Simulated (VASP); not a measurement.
# CaO: molecular dynamics with a thermostat

CaO, Fm-3m (no. 225), 8 atoms in the cell. PBE, molecular dynamics; PAW potentials Ca_pv, O (PBE set).

Ensemble: NVT; Temperature set (K): 1000.

## Input

INCAR:
```
GGA      = PE             # functional
PREC     = Normal         # precision mode
ENCUT    = 400            # plane-wave cutoff, eV
EDIFF    = 1E-5           # SCF threshold, eV
NELMIN   = 4            
NELM     = 60             # most SCF steps
ALGO     = Normal         # electronic algorithm
LREAL    = Auto         
LASPH    = T              # aspherical terms in the spheres
ISMEAR   = 0              # smearing method
SIGMA    = 0.05           # smearing width, eV
ISYM     = 0            
LWAVE    = F              # write WAVECAR
LCHARG   = F              # write CHGCAR
IBRION   = 0              # ionic algorithm
NSW      = 80             # ionic steps
POTIM    = 1.0            # step
TEBEG    = 1000         
TEEND    = 1000         
ISIF     = 2              # what is computed and relaxed
MDALGO   = 1            
ANDERSEN_PROB= 0.05         
RANDOM_SEED= 319774 0 0   
KPAR     = 2             
```

KPOINTS:
```
k-points
0
Monkhorst-Pack
  2 2 2
```

POSCAR:
```
CaO
1.0
    4.8071113920      0.0000000000      0.0000000000
    0.0000000000      4.8071113920      0.0000000000
    0.0000000000      0.0000000000      4.8071113920
Ca O
4 4
Direct
    0.0000000000      0.0000000000      0.0000000000
    0.0000000000      0.5000000000      0.5000000000
    0.5000000000      0.0000000000      0.5000000000
    0.5000000000      0.5000000000      0.0000000000
    0.5000000000      0.0000000000      0.0000000000
    0.5000000000      0.5000000000      0.5000000000
    0.0000000000      0.0000000000      0.5000000000
    0.0000000000      0.5000000000      0.0000000000
```

Commands:
```
cat potpaw_PBE.64/Ca_pv/POTCAR potpaw_PBE.64/O/POTCAR > POTCAR
mpirun -np 2 vasp_std > vasp.out
```

## Result

- Mean temperature (K): 881
- Rise of the mean potential energy above the start (meV/atom): 97.7
- Electronic steps per ionic step after the first: 4.7

Course of the run:

| Time (fs) | Temperature (K) | Potential energy less the first (meV/atom) |
|---|---|---|
| 1 | 1000 | 0.0 |
| 7 | 1061 | 12.7 |
| 13 | 1239 | 53.2 |
| 19 | 733 | 97.4 |
| 25 | 506 | 128.2 |
| 31 | 527 | 146.7 |
| 37 | 656 | 157.7 |
| 44 | 660 | 157.5 |
| 50 | 542 | 147.9 |
| 56 | 862 | 117.2 |
| 62 | 1174 | 82.0 |
| 68 | 1342 | 63.2 |
| 74 | 1144 | 69.2 |
| 80 | 706 | 79.5 |

REPORT:
```
MDALGO =   1
         ANDERSEN_PROB =  0.05000000
               SCALING =       0
                 CNEXP =     9.000   14.000
           RANDOM_SEED =            319774                0                0

   original number of atomic DOF:         21
   number of independent constraints:      0
   number of active DOF:                  21

========================================
         MD step No.       1
========================================

  Atomic velocities initialized by STEP_tb

  >Energies
                    E_tot             E_pot             E_kin               EPS                ES
   e_b>   -0.50825423E+02   -0.51730251E+02    0.90482788E+00    0.00000000E+00    0.00000000E+00

  >Temperature
               T_sim     T_inst
   tmprt>   1000.000   1000.003

  >Thermostat, num. of collisions:                0

           RANDOM_SEED =            319774              102                0

[... steps left out ...]

========================================
         MD step No.      80
========================================

  >Energies
                    E_tot             E_pot             E_kin               EPS                ES
   e_b>   -0.50456080E+02   -0.51094640E+02    0.63856009E+00    0.00000000E+00    0.00000000E+00

  >Temperature
               T_sim     T_inst
   tmprt>   1000.000    705.727

  >Thermostat, num. of collisions:                1

           RANDOM_SEED =            319774             5000                0
```

OSZICAR:
```
N       E                     dE             d eps       ncg     rms          rms(c)
DAV:   1     0.717677647000E+03    0.71768E+03   -0.17062E+04   280   0.233E+03
DAV:   2     0.188355385232E+03   -0.52932E+03   -0.52245E+03   264   0.570E+02
DAV:   3    -0.305573646288E+02   -0.21891E+03   -0.21741E+03   448   0.271E+02
DAV:   4    -0.572759296735E+02   -0.26719E+02   -0.26690E+02   392   0.103E+02
DAV:   5    -0.578487316667E+02   -0.57280E+00   -0.57164E+00   400   0.180E+01    0.148E+01
DAV:   6    -0.516354362506E+02    0.62133E+01   -0.46399E+01   454   0.750E+01    0.667E+00
DAV:   7    -0.516622784223E+02   -0.26842E-01   -0.39150E+00   407   0.172E+01    0.341E+00
DAV:   8    -0.517482074945E+02   -0.85929E-01   -0.52365E-01   440   0.667E+00    0.114E+00
DAV:   9    -0.517279842002E+02    0.20223E-01   -0.16624E-01   407   0.375E+00    0.189E-01
DAV:  10    -0.517301010164E+02   -0.21168E-02   -0.91683E-03   408   0.898E-01    0.609E-02
DAV:  11    -0.517302436936E+02   -0.14268E-03   -0.11931E-03   430   0.347E-01    0.263E-02
DAV:  12    -0.517302546928E+02   -0.10999E-04   -0.73830E-05   328   0.755E-02    0.240E-02
[... left out ...]
     77 T=  1052. E= -.50178845E+02 F= -.51130381E+02 E0= -.51130381E+02  EK= 0.95154E+00 SP= 0.00E+00 SK= 0.00E+00
     79 T=   780. E= -.50400792E+02 F= -.51106307E+02 E0= -.51106307E+02  EK= 0.70552E+00 SP= 0.00E+00 SK= 0.00E+00
[... last step whole ...]
       N       E                     dE             d eps       ncg     rms          rms(c)
DAV:   1    -0.510940372978E+02    0.12278E-01   -0.20715E-02   476   0.301E+00    0.517E-02
DAV:   2    -0.510946506801E+02   -0.61338E-03   -0.66062E-03   329   0.530E-01    0.283E-02
DAV:   3    -0.510946487245E+02    0.19557E-05   -0.18161E-04   312   0.104E-01    0.226E-02
DAV:   4    -0.510946403056E+02    0.84188E-05   -0.21198E-05   176   0.421E-02
     80 T=   706. E= -.50456080E+02 F= -.51094640E+02 E0= -.51094640E+02  EK= 0.63856E+00 SP= 0.00E+00 SK= 0.00E+00
```

Limits: 80 fs of 8 atoms are too short for converged averages; the cell is only 4.8 Å across, so each atom moves in step with near copies of itself.

VASP 6.6.1 took 124 s on 2 cores (AMD EPYC 9R45 (Zen 5)), a shared host.
